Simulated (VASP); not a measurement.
# TaGa3 (I4/mmm) in VASP: further runs

The runs below take TaGa3 through single point, relaxation of cell and atoms, with r2SCAN.

Program: VASP 6.6.1. These are calculated values, not measurements. Logs are shortened: lines on timing, memory, paths and dates and some standing lists are left out, and cuts for length are marked.

## (1) The cell of the first run

Symmetry: I4/mmm, No. 139, tetragonal system. Conventional cell: a = 3.788 Å, b = 3.788 Å, c = 8.770 Å, α = 90.00°, β = 90.00°, γ = 90.00°. Ta (site symmetry 4/mmm) has 12 Ga at 2.68 to 2.90 Å within 3.5 Å. Within 3.5 Å of Ga (site symmetry 4/mmm) lie 4 Ta at 2.68 Å and 8 Ga at 2.90 Å. Ga (site symmetry -4m2) has 8 Ga at 2.68 to 2.90 Å and 4 Ta at 2.90 Å within 3.5 Å.

## (2) Single point, r2SCAN

POSCAR reads:

```
TaGa3
1.0
   -1.8940169900      1.8940169900      4.3850048100
    1.8940169900     -1.8940169900      4.3850048100
    1.8940169900      1.8940169900     -4.3850048100
Ta Ga
1 3
Direct
    0.0000000000      0.0000000000      0.0000000000
    0.5000000000      0.5000000000      0.0000000000
    0.2500000000      0.7500000000      0.5000000000
    0.7500000000      0.2500000000      0.5000000000
```

INCAR.step1 reads:

```
PREC = Accurate ; ENCUT = 520
ISMEAR = 1 ; SIGMA = 0.1546
LREAL = F ; LASPH = T
NELM = 100 ; NBANDS = 33
GGA = PE ; ALGO = Normal
EDIFF = 1E-4 ; LWAVE = T
LCHARG = F
```

INCAR.step2 reads:

```
PREC = Accurate ; ENCUT = 520
EDIFF = 1E-7 ; ISMEAR = 1
SIGMA = 0.1546 ; LREAL = F
LASPH = T ; NELM = 100
ALGO = Normal ; ISIF = 2
LWAVE = F ; LCHARG = F
METAGGA = R2SCAN ; LMIXTAU = T
NBANDS = 33 ; ISTART = 1
```

KPOINTS reads:

```
regular mesh
0
Gamma
  9 9 9
```

Potentials or basis: VASP PAW PBE potentials, release 64 (Ta_pv, Ga_d).

Command:

```
$ cat potpaw_PBE.64/Ta_pv/POTCAR potpaw_PBE.64/Ga_d/POTCAR > POTCAR
$ cp INCAR.step1 INCAR
$ mpirun -np 1 vasp_std > vasp.out
$ cp INCAR.step2 INCAR
$ mpirun -np 1 vasp_std > vasp.out
```

OUTCAR:

```text
PREC = Accurate
   ENCUT = 520
   EDIFF = 1E-7
   ISMEAR = 1
   LREAL = F
   LASPH = T
   NELM = 100
   ISIF = 2
   METAGGA = R2SCAN
   ISTART = 1

 ion  position               nearest neighbor table
   1  0.000  0.000  0.000-   2 2.68   2 2.68   2 2.68   2 2.68   4 2.90   3 2.90   4 2.90   3 2.90
                             4 2.90   4 2.90   3 2.90   3 2.90
   2  0.500  0.500  0.000-   1 2.68   1 2.68   1 2.68   1 2.68   4 2.90   3 2.90   4 2.90   4 2.90
                             3 2.90   3 2.90   4 2.90   3 2.90
   3  0.250  0.750  0.500-   4 2.68   4 2.68   4 2.68   4 2.68   2 2.90   1 2.90   2 2.90   2 2.90
                             1 2.90   1 2.90   2 2.90   1 2.90
   4  0.750  0.250  0.500-   3 2.68   3 2.68   3 2.68   3 2.68   2 2.90   1 2.90   2 2.90   1 2.90
                             2 2.90   2 2.90   1 2.90   1 2.90

  LATTYP: Found a body centered tetragonal cell.
 ALAT       =     3.7880339800
 C/A-ratio  =     2.3151876848

  Lattice vectors:

 A1 = (  -1.8940169900,   1.8940169900,   4.3850048100)
 A2 = (   1.8940169900,  -1.8940169900,   4.3850048100)
 A3 = (   1.8940169900,   1.8940169900,  -4.3850048100)

Analysis of symmetry for initial positions (statically):
=====================================================================
 Subroutine PRICEL returns:
 Original cell was already a primitive cell.

 Routine SETGRP: Setting up the symmetry group for a
 body centered tetragonal supercell.

 Subroutine GETGRP returns: Found 16 space group operations
 (whereof 16 operations were pure point group operations)
 out of a pool of 16 trial point group operations.

The static configuration has the point symmetry D_4h.

Analysis of symmetry for dynamics (positions and initial velocities):
=====================================================================
 Subroutine PRICEL returns:
 Original cell was already a primitive cell.

 Routine SETGRP: Setting up the symmetry group for a
 body centered tetragonal supercell.

 Subroutine GETGRP returns: Found 16 space group operations
 (whereof 16 operations were pure point group operations)
 out of a pool of 16 trial point group operations.

The dynamic configuration has the point symmetry D_4h.

 Subroutine INISYM returns: Found 16 space group operations
 (whereof 16 operations are pure point group operations),
 and found     1 'primitive' translations

----------------------------------------------------------------------------------------

                                     Primitive cell

  volume of cell :      62.9213

[... 95 lines left out ...]
   NSW    =      0    number of steps for IOM
   IBRION =     -1    ionic relax: 0-MD 1-quasi-New 2-CG
   NFREE  =      0    steps in history (QN), initial steepest desc. (CG)
   ISIF   =      2    stress and relaxation
   ISYM   =      2    0-nonsym 1-usesym 2-fastsym
   POTIM  = 0.5000    time-step for ionic-motion
   TEBEG  =    0.0;   TEEND  =   0.0 temperature during run
   PSTRESS=    0.0 pullay stress
   NELECT =      50.0000    total number of electrons
   NUPDOWN=      -1.0000    fix difference up-down
   EMIN   =  10.00;   EMAX   =-10.00  energy-range for DOS
   EFERMI =   0.00;   METHOD = LEGACY
   ISMEAR =     1;   SIGMA  =   0.15  broadening in eV -4-tet -1-fermi 0-gaus
   EFERMI_NEDOS =   21; number of points for ismear=-14 and -15
   IALGO  =     38    algorithm
   IMIX   =      4    mixing-type and parameters
     AMIX     =   0.40;   BMIX     =  1.00
     AMIX_MAG =   1.60;   BMIX_MAG =  1.00
  volume/ion in A,a.u.               =      15.73       106.15
  Fermi-wavevector in a.u.,A,eV,Ry     =   1.516348  2.865482 31.284031  2.299311
  Thomas-Fermi vector in A             =   2.625750
   LORBIT       =      0    0 simple, 1 ext, 2 COOP (PROOUT), +10 PAW based schemes
   METAGGA = R2SCAN    functional components
   LHFCALC =     F    Hartree Fock is set to
   AEXX    =    0.0000 exact exchange contribution
   IVDW    =     0    specifies the selected vdW correction
   LEPSILON=     F    determine dielectric tensor
   LRPA    =     F    only Hartree local field effects (RPA)
 non-spin polarized calculation
 Methfessel and Paxton  Order N= 1 SIGMA  =   0.15
  energy-cutoff  :      520.00
  volume of cell :       62.92
 maximum number of plane-waves:      1711
 NGX is ok and might be reduce to    40
   NGX = 19   NGY = 19   NGZ = 19

 number of electron      49.9999981 magnetization

 Free energy of the ion-electron system (eV)
  ---------------------------------------------------
  ext. energy  EPLUGINS =         0.00000000
  ---------------------------------------------------
  free energy    TOTEN  =       -83.70921427 eV

  energy without entropy =      -83.70967218  energy(sigma->0) =      -83.70936690

 E-fermi :   7.6843     XC(G=0): -13.6217

 val. band max:        7.6679439405   @ k =  -0.3333   0.3333   0.0000
 cond. band min:       7.7589450120   @ k =  -0.1111  -0.1111   0.1111
 fundamental gap:      0.0910010715
 Fermi energy:         7.6843090704

 k-point     1 :       0.0000    0.0000    0.0000
  band No.  band energies     occupation
      1     -28.5385      2.00000
      2     -28.5385      2.00000
      3     -28.3702      2.00000
      4      -8.6066      2.00000
      5      -8.4951      2.00000
      6      -8.4615      2.00000
[... 853 lines left out ...]
     32      13.7947      0.00000
     33      15.4286      0.00000

 [... further k-points ...]

------------------------ aborting loop because EDIFF is reached ----------------------------------------

  FORCE on cell =-STRESS in cart. coord.  units (eV):
  Direction    XX          YY          ZZ          XY          YZ          ZX
  --------------------------------------------------------------------------------------
  -------------------------------------------------------------------------------------
  Total       -0.1177044     -0.1177044     -1.1845127      0.0000000      0.0000000      0.0000000
  in kB       -2.9971297     -2.9971297    -30.1614693      0.0000000      0.0000000      0.0000000
  external PRESSURE =     -12.0519096 kB  Pullay stress =       0.0000000 kB

 VOLUME and BASIS-vectors are now :
 -----------------------------------------------------------------------------
  energy-cutoff  :      520.00
  volume of cell :       62.92
      direct lattice vectors                 reciprocal lattice vectors
    -1.894016990  1.894016990  4.385004810     0.000000000  0.263989184  0.114024960
     1.894016990 -1.894016990  4.385004810     0.263989184  0.000000000  0.114024960
     1.894016990  1.894016990 -4.385004810     0.263989184  0.263989184  0.000000000

 POSITION                                       TOTAL-FORCE (eV/Angst)
 -----------------------------------------------------------------------------------
      0.00000      0.00000      0.00000         0.000000     -0.000000     -0.000000
      0.00000      0.00000      4.38500         0.000000     -0.000000     -0.000000
      1.89402      0.00000      2.19250         0.000000      0.000000      0.000000
      0.00000      1.89402      2.19250        -0.000000      0.000000      0.000000
 -----------------------------------------------------------------------------------
    total drift:                               -0.000000     -0.000000      0.000000

  FREE ENERGIE OF THE ION-ELECTRON SYSTEM (eV)
  ---------------------------------------------------
  free  energy   TOTEN  =       -83.7092142656 eV

  energy  without entropy=      -83.7096721802  energy(sigma->0) =      -83.70936690
```

OUTCAR.step1:

```text
PREC = Accurate
   ENCUT = 520
   ISMEAR = 1
   LREAL = F
[... 1098 lines left out ...]
      0.00000      0.00000      0.00000        -0.000000      0.000000     -0.000000
      0.00000      0.00000      4.38500        -0.000000      0.000000     -0.000000
      1.89402      0.00000      2.19250         0.000000     -0.000000      0.000000
      0.00000      1.89402      2.19250         0.000000      0.000000      0.000000
 -----------------------------------------------------------------------------------
    total drift:                               -0.000000     -0.000000      0.000000

  FREE ENERGIE OF THE ION-ELECTRON SYSTEM (eV)
  ---------------------------------------------------
  free  energy   TOTEN  =       -21.1564437189 eV

  energy  without entropy=      -21.1569187919  energy(sigma->0) =      -21.15660208
```

OSZICAR.step1:

```text
N       E                     dE             d eps       ncg     rms          rms(c)
DAV:   1     0.382369496563E+03    0.38237E+03   -0.24228E+04  5454   0.279E+03
DAV:   2     0.201566182548E+02   -0.36221E+03   -0.35119E+03  5102   0.548E+02
DAV:   3    -0.205376166114E+02   -0.40694E+02   -0.39811E+02  5811   0.150E+02
DAV:   4    -0.218145898686E+02   -0.12770E+01   -0.12665E+01  6062   0.283E+01
DAV:   5    -0.218467568640E+02   -0.32167E-01   -0.32129E-01  6402   0.422E+00    0.133E+01
DAV:   6    -0.212583721128E+02    0.58838E+00   -0.16135E+00  5609   0.845E+00    0.578E+00
DAV:   7    -0.211732006516E+02    0.85171E-01   -0.20655E-01  6540   0.476E+00    0.257E+00
DAV:   8    -0.211571816843E+02    0.16019E-01   -0.50381E-02  5633   0.261E+00    0.234E-01
DAV:   9    -0.211563873543E+02    0.79433E-03   -0.50366E-03  6130   0.156E+00    0.978E-02
DAV:  10    -0.211564369474E+02   -0.49593E-04   -0.12934E-03  5640   0.711E-01    0.375E-02
DAV:  11    -0.211564437189E+02   -0.67715E-05   -0.30475E-04  4173   0.353E-01
   1 F= -.21156444E+02 E0= -.21156602E+02  d E =0.475073E-03
```

It took 9.8 min on 1 thread of Intel Xeon Platinum 8488C (Sapphire Rapids), shared host; peak memory 0.35 GiB.

Results:

```
Free energy            : -83.7092 eV
Pressure               : -1.2 GPa
Band gap on the k mesh : zero (bands 25 and 26 overlap by 0.60 eV)
```

Stress tensor (GPa, compression positive):
```
-0.30  0.00  0.00
 0.00 -0.30  0.00
 0.00  0.00 -3.02
```

Caveat: the PAW data sets were made with another functional, which shifts forces and pressure a little; spin-orbit coupling is left out, which moves the levels of the heavy elements.

(Continued in part 2 of 2.)
